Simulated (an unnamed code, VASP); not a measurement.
## CoP3: VASP beside the unnamed code

Wanted: the spread between two codes on one cell, functional and k mesh. The cell is taken from a series of runs on this material, whose earlier steps may have relaxed, scaled, displaced or heated it; both programs get it as it stands.

Main program and level: unnamed code; plane waves, with VASP 6.6.1 beside it; PBE.

## Step 1: Starting point

Symmetry: Im-3, No. 204, cubic system. The conventional cell has a = 7.711 Å, b = 7.711 Å, c = 7.711 Å, α = 90.00°, β = 90.00°, γ = 90.00°. Co has 6 P at 2.23 Å nearest. Nearest to P lie 2 Co at 2.23 Å and 2 P at 2.24 to 2.33 Å. Farther neighbours are not listed.

Coordinates:

```xyz
16
Lattice="-3.8556 3.8556 3.8556 3.8556 -3.8556 3.8556 3.8556 3.8556 -3.8556" Properties=species:S:1:pos:R:3 pbc="T T T"
Co    1.9278    1.9278    1.9278
Co    1.9278    1.9278    5.7834
Co    5.7834    1.9278    1.9278
Co    1.9278    5.7834    1.9278
P     0.0000    2.6908    1.1191
P     0.0000    5.0204    1.1191
P     3.8556    1.1648    2.7365
P     3.8556   -1.1648    2.7365
P     1.1191    0.0000    2.6908
P     1.1191    0.0000    5.0204
P     2.7365    3.8556    1.1648
P     2.7365    3.8556   -1.1648
P     2.6908    1.1191    0.0000
P     5.0204    1.1191    0.0000
P     1.1648    2.7365    3.8556
P    -1.1648    2.7365    3.8556
```

## Step 2: VASP: relaxation of cell and atoms, PBE

The relaxed volume is the usual yardstick between codes: in a stiff, nearly cubic crystal its relative difference is about their pressure difference at one cell divided by the bulk modulus.

Lines of VASP's logs that name or quote its potential files are left out.

Input file INCAR:

```
SYSTEM = CoP3
PREC = Accurate
ENCUT = 600
EDIFF = 1E-07
NELM = 120
ISMEAR = 0
SIGMA = 0.1
LREAL = .FALSE.
ALGO = Normal
GGA = PE
NBANDS = 64
LASPH = .TRUE.
LORBIT = 11
LWAVE = .FALSE.
LCHARG = .FALSE.
ISIF = 3
IBRION = 2
NSW = 80
EDIFFG = -0.005
GGA_COMPAT = .FALSE.
NELMIN = 4
KPAR = 4
```

Input file POSCAR:

```
CoP3
1.0
   -3.8556000000      3.8556000000      3.8556000000
    3.8556000000     -3.8556000000      3.8556000000
    3.8556000000      3.8556000000     -3.8556000000
Co P
4 12
Direct
    0.5000000000      0.5000000000      0.5000000000
    1.0000000000      1.0000000000      0.5000000000
    0.5000000000      1.0000000000      1.0000000000
    1.0000000000      0.5000000000      1.0000000000
    0.4940799097      0.1451299409      0.3489499689
    0.7961799720      0.1451299409      0.6510500311
    0.5059200902      0.8548700591      0.6510500311
    0.2038200280      0.8548700591      0.3489499689
    0.3489499689      0.4940799097      0.1451299409
    0.6510500311      0.7961799720      0.1451299409
    0.6510500311      0.5059200902      0.8548700591
    0.3489499689      0.2038200280      0.8548700591
    0.1451299409      0.3489499689      0.4940799097
    0.1451299409      0.6510500311      0.7961799720
    0.8548700591      0.6510500311      0.5059200902
    0.8548700591      0.3489499689      0.2038200280
```

Input file KPOINTS:

```
Automatic mesh
0
Gamma
6 6 6
0 0 0
```

The projector-augmented-wave data sets are Co and P (PBE family, release 64).

Command:

```bash
> mpirun -np 4 vasp_std
```

Numbers of over 12 decimals in the logs are rounded to 6 here.

The log of the run:

```text
[banner, memory and clock lines left out]
running    4 mpi-ranks, on    1 nodes
 distrk:  each k-point on    1 cores,    4 groups
 distr:  one band on    1 cores,    1 groups

 POSCAR found type information on POSCAR CoP
 POSCAR found :  2 types and      16 ions
 LDA part: xc-table for (Slater+PW92), standard interpolation
 POSCAR, INCAR and KPOINTS ok, starting setup
 FFT: planning ... GRIDC
 FFT: planning ... GRID_SOFT
 FFT: planning ... GRID
 WAVECAR not read
 entering main loop
       N       E                     dE             d eps       ncg     rms          rms(c)
DAV:   1     0.803974407308E+03    0.80397E+03   -0.42985E+04  2304   0.166E+03
DAV:   2     0.190720262211E+01   -0.80207E+03   -0.76074E+03  2320   0.389E+02
DAV:   3    -0.102497780634E+03   -0.10440E+03   -0.96749E+02  2880   0.143E+02
DAV:   4    -0.108795191494E+03   -0.62974E+01   -0.61932E+01  2936   0.356E+01
DAV:   5    -0.109068363052E+03   -0.27317E+00   -0.27252E+00  3264   0.684E+00    0.350E+01
DAV:   6    -0.139311250235E+03   -0.30243E+02   -0.21394E+02  3120   0.166E+02    0.567E+01
DAV:   7    -0.999613116191E+02    0.39350E+02   -0.88738E+01  2872   0.132E+02    0.145E+01
DAV:   8    -0.101587884555E+03   -0.16266E+01   -0.31841E+01  3488   0.299E+01    0.883E+00
DAV:   9    -0.101066605971E+03    0.52128E+00   -0.26810E+00  3224   0.175E+01    0.278E+00
DAV:  10    -0.101060905465E+03    0.57005E-02   -0.13338E-01  3008   0.227E+00    0.153E+00
DAV:  11    -0.101055400851E+03    0.55046E-02   -0.22068E-02  2768   0.551E-01    0.682E-01
DAV:  12    -0.101055585643E+03   -0.18479E-03   -0.21224E-03  2912   0.200E-01    0.498E-01
DAV:  13    -0.101055092744E+03    0.49290E-03   -0.17982E-03  3328   0.459E-01    0.103E-01
DAV:  14    -0.101055172619E+03   -0.79875E-04   -0.59040E-04  3312   0.131E-01    0.362E-02
DAV:  15    -0.101055178534E+03   -0.59146E-05   -0.30216E-05  2984   0.431E-02    0.144E-02
DAV:  16    -0.101055182861E+03   -0.43276E-05   -0.91368E-06  2632   0.135E-02    0.823E-03
DAV:  17    -0.101055182649E+03    0.21200E-06   -0.13394E-06  3088   0.100E-02    0.235E-03
DAV:  18    -0.101055182489E+03    0.16006E-06   -0.76956E-08  1864   0.321E-03    0.167E-03
DAV:  19    -0.101055182535E+03   -0.45880E-07   -0.36275E-08  1696   0.171E-03
   1 F= -.10105518E+03 E0= -.10105410E+03  d E =-.101055E+03
[...]
2 F= -.10106643E+03 E0= -.10106562E+03  d E =-.112426E-01
[...]
3 F= -.10106763E+03 E0= -.10106680E+03  d E =-.124488E-01
[...]
4 F= -.10106881E+03 E0= -.10106801E+03  d E =-.117440E-02
[...]
5 F= -.10106909E+03 E0= -.10106829E+03  d E =-.145654E-02
 curvature:  -0.37 expect dE=-0.237E-04 dE for cont linesearch -0.259E-08
 trial: gam= 0.01080 g(F)=  0.628E-04 g(S)=  0.539E-06 ort = 0.599E-05 (trialstep = 0.892E+00)
 search vector abs. value=  0.641E-04
 bond charge predicted
       N       E                     dE             d eps       ncg     rms          rms(c)
DAV:   1    -0.101069109292E+03   -0.21426E-04   -0.14468E-03  2400   0.119E-01    0.241E-02
DAV:   2    -0.101069124287E+03   -0.14995E-04   -0.15803E-04  3064   0.539E-02    0.669E-03
DAV:   3    -0.101069124289E+03   -0.23765E-08   -0.53439E-06  3288   0.201E-02    0.624E-03
DAV:   4    -0.101069124082E+03    0.20781E-06   -0.20996E-06  3200   0.182E-02    0.425E-03
DAV:   5    -0.101069124051E+03    0.30676E-07   -0.90921E-07  3272   0.705E-03
   6 F= -.10106912E+03 E0= -.10106833E+03  d E =-.361638E-04
 trial-energy change:   -0.000036  1 .order   -0.000036   -0.000057   -0.000015
 step:   1.2259(harm=  1.2259)  dis= 0.00050  next Energy=  -101.069127 (dE=-0.389E-04)
 reached required accuracy - stopping structural energy minimisation
```

OUTCAR, selected parts (step 2):

```text
ion  position               nearest neighbor table
   1  0.500  0.500  0.500-   5 2.23  13 2.23   9 2.23  11 2.23   7 2.23  15 2.23
   2  0.000  0.000  0.500-   6 2.23   8 2.23  10 2.23  12 2.23  15 2.23  13 2.23
   3  0.500  0.000  0.000-   7 2.23  10 2.23  12 2.23  14 2.23  16 2.23   5 2.23
   4  0.000  0.500  0.000-   6 2.23   8 2.23  11 2.23  14 2.23  16 2.23   9 2.23
   5  0.494  0.145  0.349-   1 2.23   3 2.23   8 2.24   6 2.33
   6  0.796  0.145  0.651-   2 2.23   4 2.23   7 2.24   5 2.33
   7  0.506  0.855  0.651-   1 2.23   3 2.23   6 2.24   8 2.33
   8  0.204  0.855  0.349-   2 2.23   4 2.23   5 2.24   7 2.33
   9  0.349  0.494  0.145-   1 2.23   4 2.23  12 2.24  10 2.33
  10  0.651  0.796  0.145-   2 2.23   3 2.23  11 2.24   9 2.33
  11  0.651  0.506  0.855-   1 2.23   4 2.23  10 2.24  12 2.33
  12  0.349  0.204  0.855-   2 2.23   3 2.23   9 2.24  11 2.33
  13  0.145  0.349  0.494-   1 2.23   2 2.23  16 2.24  14 2.33
  14  0.145  0.651  0.796-   3 2.23   4 2.23  15 2.24  13 2.33
  15  0.855  0.651  0.506-   1 2.23   2 2.23  14 2.24  16 2.33
  16  0.855  0.349  0.204-   3 2.23   4 2.23  13 2.24  15 2.33

  LATTYP: Found a body centered cubic cell.
 ALAT       =     7.7112000000

 Subroutine GETGRP returns: Found 24 space group operations
 (whereof 24 operations were pure point group operations)

The static configuration has the point symmetry T_h .

 Found     18 irreducible k-points:

   k-points           NKPTS =     18   k-points in BZ     NKDIM =     18   number of bands    NBANDS=     64

   dimension x,y,z NGX =    54 NGY =   54 NGZ =   54
   dimension x,y,z NGXF=   108 NGYF=  108 NGZF=  108

   ENCUT  =  600.0 eV  44.10 Ry    6.64 a.u.  13.34 13.34 13.34*2*pi/ulx,y,z

   NELECT =      96.0000    total number of electrons

 k-points in reciprocal lattice and weights: Automatic mesh
   0.00000000  0.00000000  0.00000000       0.005
   0.16666667  0.00000000  0.00000000       0.056
   0.33333333  0.00000000  0.00000000       0.056
   0.50000000  0.00000000  0.00000000       0.028
   0.16666667  0.16666667  0.00000000       0.111
   0.33333333  0.16666667  0.00000000       0.111
   0.50000000  0.00000000 -0.33333333       0.111
   0.33333333  0.33333333  0.00000000       0.037
   0.16666667  0.16666667  0.16666667       0.037
[...]
0.50000000  0.50000000  0.33333333       0.056
   0.50000000  0.50000000  0.50000000       0.005

 average (electrostatic) potential at core
       1 -80.0493       2 -80.0493       3 -80.0493       4 -80.0493       5 -80.4019
       6 -80.4019       7 -80.4019       8 -80.4019       9 -80.4019      10 -80.4019
      11 -80.4019      12 -80.4019      13 -80.4019      14 -80.4019      15 -80.4019
      16 -80.4019

 E-fermi :   9.1006

 k-point     1 :       0.0000    0.0000    0.0000
  band No.  band energies     occupation
    ...
     43       7.4346      2.00000
     44       7.4346      2.00000
     45       7.6576      2.00000
     46       7.6576      2.00000
     47       7.8159      2.00000
     48       9.3078      0.00338
     49       9.3078      0.00338
     50       9.5301      0.00000
     51       9.8731      0.00000
     52       9.8731      0.00000
    ...

 k-point     2 :       0.1667    0.0000    0.0000
  band No.  band energies     occupation
    ...
     44       7.3486      2.00000
     45       7.4032      2.00000
     46       7.4285      2.00000
     47       7.7542      2.00000
     48       8.8941      1.99650
     49       9.2408      0.04731
     50       9.4133      0.00001
     51      10.0678      0.00000
     52      10.1975      0.00000
     53      10.3815      0.00000
    ...

 k-point     3 :       0.3333    0.0000    0.0000
  band No.  band energies     occupation
    ...
     44       7.3554      2.00000
     45       7.5224      2.00000
     46       7.5798      2.00000
     47       7.5981      2.00000
     48       8.1798      2.00000
     49       9.2766      0.01279
     50       9.6910      0.00000
     51      10.1472      0.00000
     52      10.3417      0.00000
     53      10.3495      0.00000
    ...

  Total       -0.0067851     -0.0067851     -0.0067851     -0.0000000     -0.0000000     -0.0000000
  in kB       -0.0472845     -0.0472845     -0.0472845     -0.0000000     -0.0000000     -0.0000000
  external PRESSURE =      -0.0472845 kB  Pullay stress =       0.0000000 kB

  energy-cutoff  :      600.00
  volume of cell :      229.91
      direct lattice vectors                 reciprocal lattice vectors
    -3.859196796  3.859196796  3.859196796     0.000000000  0.129560638  0.129560638
     3.859196796 -3.859196796  3.859196796     0.129560638  0.000000000  0.129560638
     3.859196796  3.859196796 -3.859196796     0.129560638  0.129560638  0.000000000

 POSITION                                       TOTAL-FORCE (eV/Angst)
 -----------------------------------------------------------------------------------
      1.92960      1.92960      1.92960         0.000000     -0.000000      0.000000
      1.92960      1.92960     -1.92960         0.000000     -0.000000      0.000000
     -1.92960      1.92960      1.92960         0.000000     -0.000000      0.000000
      1.92960     -1.92960      1.92960         0.000000     -0.000000      0.000000
      0.00000      2.68684      1.12785         0.000000     -0.002273     -0.001731
      0.00000      5.03156      1.12785         0.000000      0.002273     -0.001731
      3.85920      1.17236      2.73135         0.000000      0.002273      0.001731
      3.85920     -1.17236      2.73135         0.000000     -0.002273      0.001731
      1.12785      0.00000      2.68684        -0.001731     -0.000000     -0.002273
      1.12785     -0.00000      5.03156        -0.001731     -0.000000      0.002273
      2.73135      3.85920      1.17236         0.001731      0.000000      0.002273
      2.73135      3.85920     -1.17236         0.001731     -0.000000     -0.002273
      2.68684      1.12785      0.00000        -0.002273     -0.001731     -0.000000
      5.03156      1.12785      0.00000         0.002273     -0.001731      0.000000
      1.17236      2.73135      3.85920         0.002273      0.001731      0.000000
     -1.17236      2.73135      3.85920        -0.002273      0.001731      0.000000
 -----------------------------------------------------------------------------------
    total drift:                                0.000000      0.000000      0.000000

  FREE ENERGIE OF THE ION-ELECTRON SYSTEM (eV)
  ---------------------------------------------------
  free  energy   TOTEN  =      -101.0691240509 eV

  energy  without entropy=     -101.0675272423  energy(sigma->0) =     -101.06832565

 reached required accuracy - stopping structural energy minimisation

 total charge
# of ion       s       p       d       tot
------------------------------------------
    1        0.507   0.776   7.477   8.760
    2        0.507   0.776   7.477   8.760
    3        0.507   0.776   7.477   8.760
    4        0.507   0.776   7.477   8.760
    5        1.050   1.396   0.000   2.446
    6        1.050   1.396   0.000   2.446
    7        1.050   1.396   0.000   2.446
    8        1.050   1.396   0.000   2.446
    9        1.050   1.396   0.000   2.446
   10        1.050   1.396   0.000   2.446
   11        1.050   1.396   0.000   2.446
   12        1.050   1.396   0.000   2.446
   13        1.050   1.396   0.000   2.446
   14        1.050   1.396   0.000   2.446
   15        1.050   1.396   0.000   2.446
   16        1.050   1.396   0.000   2.446
--------------------------------------------------
tot         14.624  19.855  29.909  64.388

[... 3 further parts left out ...]
```

This run has no spin polarisation, so a moment on Co, if there is one, isn't seen. The run keeps the 24 symmetry operations of its start, so it cannot find a distortion of lower symmetry.

(Continued in part 2 of 2.)

[Lines on the potential files, build, host, timing and source positions are cut from VASP's logs without a mark.]

[Logs are printed without paths, hosts, clocks, repeated set-up lines and the standing remarks that a program may print on its own settings, such as how far it seeks lower states.]

[Hosts, paths, dates, database ids (printed as entryN), source tags and the programs' standing remarks are cut or masked in the printed files.]

[VASP runs that did not converge can be left out without a line of their own.]
